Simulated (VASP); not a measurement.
# LuSb (Fm-3m) in VASP: further runs

LuSb is run at these levels: PBEsol; tasks: single point.

Program: VASP 6.6.1. These are calculated values, not measurements. Logs are shortened: lines on timing, memory, paths and dates and some standing lists are left out, and cuts for length are marked.

## Step 1: The cell of the first run

The structure is cubic, space group Fm-3m (No. 225). The conventional cell has a = 5.941 Å, b = 5.941 Å, c = 5.941 Å, α = 90.00°, β = 90.00°, γ = 90.00°. Lu (site symmetry m-3m) has 6 Sb at 2.97 Å within 3.9 Å. Within 3.9 Å of Sb (site symmetry m-3m) lie 6 Lu at 2.97 Å.

## Step 2: Single point, PBEsol

INCAR

```
ALGO = Normal
EDIFF = 1E-7
ENCUT = 520
GGA = PS
ISIF = 2
ISMEAR = -1
LASPH = True
LCHARG = False
LREAL = False
LWAVE = False
NBANDS = 22
NELM = 80
PREC = Accurate
SIGMA = 0.1
```

KPOINTS

```
k-points
0
Gamma
  9 9 9
```

POSCAR

```
LuSb
1.0
    0.0000000000      2.9705398228      2.9705398228
    2.9705398228      0.0000000000      2.9705398228
    2.9705398228      2.9705398228      0.0000000000
Lu Sb
1 1
Direct
    0.0000000000      0.0000000000      0.0000000000
    0.5000000000      0.5000000000      0.5000000000
```

Potentials or basis: VASP PAW PBE potentials, release 64 (Lu, Sb).

The run is started by

```bash
$ cat potpaw_PBE.64/Lu/POTCAR potpaw_PBE.64/Sb/POTCAR > POTCAR
$ mpirun -np 1 vasp_std > vasp.out
```

OUTCAR:

```text
EDIFF = 1E-7
   ENCUT = 520
   GGA = PS
   ISIF = 2
   ISMEAR = -1
   LASPH = True
   LREAL = False
   NELM = 80
   PREC = Accurate

 ion  position               nearest neighbor table
   1  0.000  0.000  0.000-   2 2.97   2 2.97   2 2.97   2 2.97   2 2.97   2 2.97
   2  0.500  0.500  0.500-   1 2.97   1 2.97   1 2.97   1 2.97   1 2.97   1 2.97

  LATTYP: Found a face centered cubic cell.
 ALAT       =     5.9410796456

  Lattice vectors:

 A1 = (   0.0000000000,   2.9705398228,   2.9705398228)
 A2 = (   2.9705398228,   0.0000000000,   2.9705398228)
 A3 = (   2.9705398228,   2.9705398228,   0.0000000000)

Analysis of symmetry for initial positions (statically):
=====================================================================
 Subroutine PRICEL returns:
 Original cell was already a primitive cell.

 Routine SETGRP: Setting up the symmetry group for a
 face centered cubic supercell.

 Subroutine GETGRP returns: Found 48 space group operations
 (whereof 48 operations were pure point group operations)
 out of a pool of 48 trial point group operations.

The static configuration has the point symmetry O_h .

Analysis of symmetry for dynamics (positions and initial velocities):
=====================================================================
 Subroutine PRICEL returns:
 Original cell was already a primitive cell.

 Routine SETGRP: Setting up the symmetry group for a
 face centered cubic supercell.

 Subroutine GETGRP returns: Found 48 space group operations
 (whereof 48 operations were pure point group operations)
 out of a pool of 48 trial point group operations.

The dynamic configuration has the point symmetry O_h .

 Subroutine INISYM returns: Found 48 space group operations
 (whereof 48 operations are pure point group operations),
 and found     1 'primitive' translations

----------------------------------------------------------------------------------------

                                     Primitive cell

  volume of cell :      52.4247

  direct lattice vectors                    reciprocal lattice vectors
     0.000000000  2.970539823  2.970539823    -0.168319575  0.168319575  0.168319575
     2.970539823  0.000000000  2.970539823     0.168319575 -0.168319575  0.168319575
     2.970539823  2.970539823  0.000000000     0.168319575  0.168319575 -0.168319575

  length of vectors
     4.200977705  4.200977705  4.200977705     0.291538056  0.291538056  0.291538056

  position of ions in fractional coordinates (direct lattice)
     0.000000000  0.000000000  0.000000000
     0.500000000  0.500000000  0.500000000

  ion indices of the primitive-cell ions
   primitive index   ion index
                 1           1
                 2           2

----------------------------------------------------------------------------------------

 KPOINTS: k-points

Automatic generation of k-mesh.
 Grid dimensions read from file:
 generate k-points for:    9    9    9

 Generating k-lattice:

  Cartesian coordinates                     Fractional coordinates (reciprocal lattice)
    -0.018702175  0.018702175  0.018702175     0.111111111  0.000000000  0.000000000
     0.018702175 -0.018702175  0.018702175     0.000000000  0.111111111  0.000000000
     0.018702175  0.018702175 -0.018702175     0.000000000  0.000000000  0.111111111

  Length of vectors
     0.032393117  0.032393117  0.032393117

  Shift w.r.t. Gamma in fractional coordinates (k-lattice)
     0.000000000  0.000000000  0.000000000

 Subroutine IBZKPT returns following result:
 ===========================================

 Found     35 irreducible k-points:

 Following reciprocal coordinates:
            Coordinates               Weight
  0.000000  0.000000  0.000000      1.000000
  0.111111  0.000000  0.000000      8.000000
  0.222222  0.000000  0.000000      8.000000
  0.333333  0.000000  0.000000      8.000000
  0.444444  0.000000  0.000000      8.000000
  0.111111  0.111111  0.000000      6.000000
[... 16 lines left out ...]
 -0.333333  0.333333  0.000000     12.000000
  0.444444  0.444444  0.000000      6.000000
 [... further k-points ...]
   k-points           NKPTS =     35   k-points in BZ     NKDIM =     35   number of bands    NBANDS=     22
   number of dos      NEDOS =    301   number of ions     NIONS =      2
   total plane-waves  NPLWV =  32768
   dimension x,y,z NGX =    32 NGY =   32 NGZ =   32
   dimension x,y,z NGXF=    64 NGYF=   64 NGZF=   64
   ions per type =               1   1
   NGX,Y,Z   is equivalent  to a cutoff of  12.66, 12.66, 12.66 a.u.
   NGXF,Y,Z  is equivalent  to a cutoff of  25.33, 25.33, 25.33 a.u.
 SYSTEM =  unknown system
   PREC   = accura    normal or accurate (medium, high low for compatibility)
   ISTART =      0    job   : 0-new  1-cont  2-samecut
   ICHARG =      2    charge: 1-file 2-atom 10-const
   ISPIN  =      1    spin polarized calculation?
   LNONCOLLINEAR =      F non collinear calculations
   LSORBIT =      F    spin-orbit coupling
   LASPH  =      T    aspherical Exc in radial PAW
   ENCUT  =  520.0 eV  38.22 Ry    6.18 a.u.   7.81  7.81  7.81*2*pi/ulx,y,z
   NELM   =     80;   NELMIN=  2; NELMDL= -5     # of ELM steps
   EDIFF  = 0.1E-06   stopping-criterion for ELM
   LREAL  =      F    real-space projection
   EDIFFG = 0.1E-05   stopping-criterion for IOM
   NSW    =      0    number of steps for IOM
   IBRION =     -1    ionic relax: 0-MD 1-quasi-New 2-CG
   NFREE  =      0    steps in history (QN), initial steepest desc. (CG)
   ISIF   =      2    stress and relaxation
   ISYM   =      2    0-nonsym 1-usesym 2-fastsym
   POTIM  = 0.5000    time-step for ionic-motion
   TEBEG  =    0.0;   TEEND  =   0.0 temperature during run
   PSTRESS=    0.0 pullay stress
   NELECT =      30.0000    total number of electrons
   NUPDOWN=      -1.0000    fix difference up-down
   EMIN   =  10.00;   EMAX   =-10.00  energy-range for DOS
   EFERMI =   0.00;   METHOD = LEGACY
   ISMEAR =    -1;   SIGMA  =   0.10  broadening in eV -4-tet -1-fermi 0-gaus
   EFERMI_NEDOS =   21; number of points for ismear=-14 and -15
   IALGO  =     38    algorithm
   IMIX   =      4    mixing-type and parameters
     AMIX     =   0.40;   BMIX     =  1.00
     AMIX_MAG =   1.60;   BMIX_MAG =  1.00
  volume/ion in A,a.u.               =      26.21       176.89
  Fermi-wavevector in a.u.,A,eV,Ry     =   1.359158  2.568436 25.134176  1.847310
  Thomas-Fermi vector in A             =   2.485930
   LORBIT       =      0    0 simple, 1 ext, 2 COOP (PROOUT), +10 PAW based schemes
   GGA     = PS    functional components
   LHFCALC =     F    Hartree Fock is set to
   AEXX    =    0.0000 exact exchange contribution
   IVDW    =     0    specifies the selected vdW correction
   LEPSILON=     F    determine dielectric tensor
   LRPA    =     F    only Hartree local field effects (RPA)
 non-spin polarized calculation
  energy-cutoff  :      520.00
  volume of cell :       52.42
 maximum number of plane-waves:      1424
   NGX = 15   NGY = 15   NGZ = 15

 number of electron      29.9999994 magnetization

 Free energy of the ion-electron system (eV)
  ---------------------------------------------------
  ext. energy  EPLUGINS =         0.00000000
  ---------------------------------------------------
  free energy    TOTEN  =       -11.54331592 eV

  energy without entropy =      -11.53167236  energy(sigma->0) =      -11.53749414

 E-fermi :   5.3233     XC(G=0): -10.7431

 val. band max:        5.3171239571   @ k =  -0.4444   0.4444   0.0000
 cond. band min:       5.3930335791   @ k =   0.1111   0.0000   0.0000
 fundamental gap:      0.0759096220
 Fermi energy:         5.3232699932

 k-point     1 :       0.0000    0.0000    0.0000
  band No.  band energies     occupation
      1     -51.0467      2.00000
      2     -21.7097      2.00000
      3     -21.7097      2.00000
      4     -21.7097      2.00000
      5      -5.3916      2.00000
      6       0.1931      2.00000
[... 14 lines left out ...]
     21       9.5504      0.00000
     22      12.0565      0.00000

 k-point     2 :       0.1111    0.0000    0.0000
  band No.  band energies     occupation
      1     -51.0465      2.00000
      2     -21.7198      2.00000
      3     -21.7101      2.00000
      4     -21.7101      2.00000
      5      -5.2323      2.00000
      6       0.1906      2.00000
[... 14 lines left out ...]
     21      10.5248      0.00000
     22      12.5303      0.00000

 k-point     3 :       0.2222    0.0000    0.0000
  band No.  band energies     occupation
      1     -51.0460      2.00000
      2     -21.7449      2.00000
      3     -21.7111      2.00000
      4     -21.7111      2.00000
      5      -4.7790      2.00000
      6       0.1845      2.00000
[... 14 lines left out ...]
     21      11.8738      0.00000
     22      13.2457      0.00000

 k-point     4 :       0.3333    0.0000    0.0000
  band No.  band energies     occupation
      1     -51.0454      2.00000
      2     -21.7732      2.00000
      3     -21.7121      2.00000
      4     -21.7121      2.00000
      5      -4.1245      2.00000
      6       0.1776      2.00000
[... 14 lines left out ...]
     21      11.3695      0.00000
     22      13.7098      0.00000

 k-point     5 :       0.4444    0.0000    0.0000
  band No.  band energies     occupation
      1     -51.0450      2.00000
      2     -21.7916      2.00000
      3     -21.7128      2.00000
      4     -21.7128      2.00000
      5      -3.5296      2.00000
      6       0.1744      2.00000
[... 417 lines left out ...]
 k-point    22 :      -0.4444    0.3333    0.0000
  band No.  band energies     occupation
      1     -51.0443      2.00000
      2     -21.7722      2.00000
      3     -21.7488      2.00000
      4     -21.7299      2.00000
      5      -3.5568      2.00000
      6       0.2046      2.00000
[... 14 lines left out ...]
     21      11.4517      0.00000
     22      14.4515      0.00000

 k-point    23 :      -0.3333    0.3333    0.0000
  band No.  band energies     occupation
      1     -51.0444      2.00000
      2     -21.7638      2.00000
      3     -21.7598      2.00000
      4     -21.7231      2.00000
      5      -3.4479      2.00000
      6       0.2047      2.00000
[... 14 lines left out ...]
     21      11.7177      0.00000
     22      14.0785      0.00000

 k-point    24 :       0.4444    0.4444    0.0000
  band No.  band energies     occupation
      1     -51.0442      2.00000
      2     -21.7778      2.00000
      3     -21.7377      2.00000
      4     -21.7377      2.00000
      5      -3.7666      2.00000
      6       0.2062      2.00000
[... 14 lines left out ...]
     21      11.2580      0.00000
     22      16.5122      0.00000

 [... further k-points ...]
[... 5 lines left out ...]
  --------------------------------------------------------------------------------------
  -------------------------------------------------------------------------------------
  Total        0.7253617      0.7253617      0.7253617     -0.0000000      0.0000000     -0.0000000
  in kB       22.1681311     22.1681311     22.1681311     -0.0000000      0.0000000     -0.0000000
  external PRESSURE =      22.1681311 kB  Pullay stress =       0.0000000 kB

 VOLUME and BASIS-vectors are now :
 -----------------------------------------------------------------------------
  energy-cutoff  :      520.00
  volume of cell :       52.42
      direct lattice vectors                 reciprocal lattice vectors
     0.000000000  2.970539823  2.970539823    -0.168319575  0.168319575  0.168319575
     2.970539823  0.000000000  2.970539823     0.168319575 -0.168319575  0.168319575
     2.970539823  2.970539823  0.000000000     0.168319575  0.168319575 -0.168319575

 POSITION                                       TOTAL-FORCE (eV/Angst)
 -----------------------------------------------------------------------------------
      0.00000      0.00000      0.00000        -0.000000      0.000000     -0.000000
      2.97054      2.97054      2.97054         0.000000      0.000000      0.000000
 -----------------------------------------------------------------------------------
    total drift:                                0.000000     -0.000000     -0.000000

  FREE ENERGIE OF THE ION-ELECTRON SYSTEM (eV)
  ---------------------------------------------------
  free  energy   TOTEN  =       -11.5433159233 eV

  energy  without entropy=      -11.5316723558  energy(sigma->0) =      -11.53749414
```

Wall time 22 s (1 thread of AMD EPYC 9R45 (Zen 5), shared host); peak memory 0.18 GiB.

What came out:

```yaml
Free_energy: -11.5433 eV
Pressure: 2.2 GPa
Band_gap_on_the_k_mesh: zero (bands 15 and 16 overlap by 1.66 eV)
```

Caveat: the PAW data sets were made with another functional, which shifts forces and pressure a little; spin-orbit coupling is left out, which moves the levels of the heavy elements.

## Step 3: Single point, PBEsol

This run uses another cell than the first one, of 26.95 Å³/atom.

INCAR

```
SYSTEM = LuSb
PREC     = Accurate       ! precision mode
ENCUT    = 520            ! plane-wave cutoff, eV
EDIFF    = 1E-6           ! SCF threshold, eV
ISMEAR   = -1             ! smearing method
SIGMA    = 0.1            ! smearing width, eV
LREAL    = .False.        ! projectors in reciprocal space
LASPH    = .True.         ! aspherical terms in the spheres
NELM     = 80             ! most SCF steps
ALGO     = Normal         ! electronic algorithm
ISIF     = 2              ! what is computed and relaxed
LWAVE    = .False.        ! write WAVECAR
LCHARG   = .False.        ! write CHGCAR
GGA      = PS             ! functional
NBANDS   = 22             ! bands
```

KPOINTS

```
Automatic mesh
0
Gamma
  9 9 9
  0 0 0
```

POSCAR

```
LuSb
1.0
    0.0000000000      2.9980075868      2.9980075868
    2.9980075868      0.0000000000      2.9980075868
    2.9980075868      2.9980075868      0.0000000000
Lu Sb
1 1
Direct
    0.0000000000      0.0000000000      0.0000000000
    0.5000000000      0.5000000000      0.5000000000
```

Potentials or basis: VASP PAW PBE potentials, release 64 (Lu, Sb).

The run is started by

```bash
$ cat potpaw_PBE.64/Lu/POTCAR potpaw_PBE.64/Sb/POTCAR > POTCAR
$ mpirun -np 1 vasp_std > vasp.out
```

It took 20 s on 1 thread of AMD EPYC 9R45 (Zen 5), shared host; peak memory 0.18 GiB.

It converged, with:

- Free energy: -11.5548 eV
- Pressure: 0.3 GPa
- Band gap on the k mesh: zero (bands 15 and 16 overlap by 1.52 eV)

Levels at points of the mesh, in eV from the Fermi level:
```csv
k point,band 12,band 13,band 14,band 15,band 16,band 17,band 18,band 19
"(0.00, 0.00, 0.00)",-5.15,0.93,0.93,0.93,1.16,1.16,1.16,1.96
```

Caveat: the PAW data sets were made with another functional, which shifts forces and pressure a little; spin-orbit coupling is left out, which moves the levels of the heavy elements.

The gap in the log of VASP goes by the Fermi energy; the results here count the filled bands.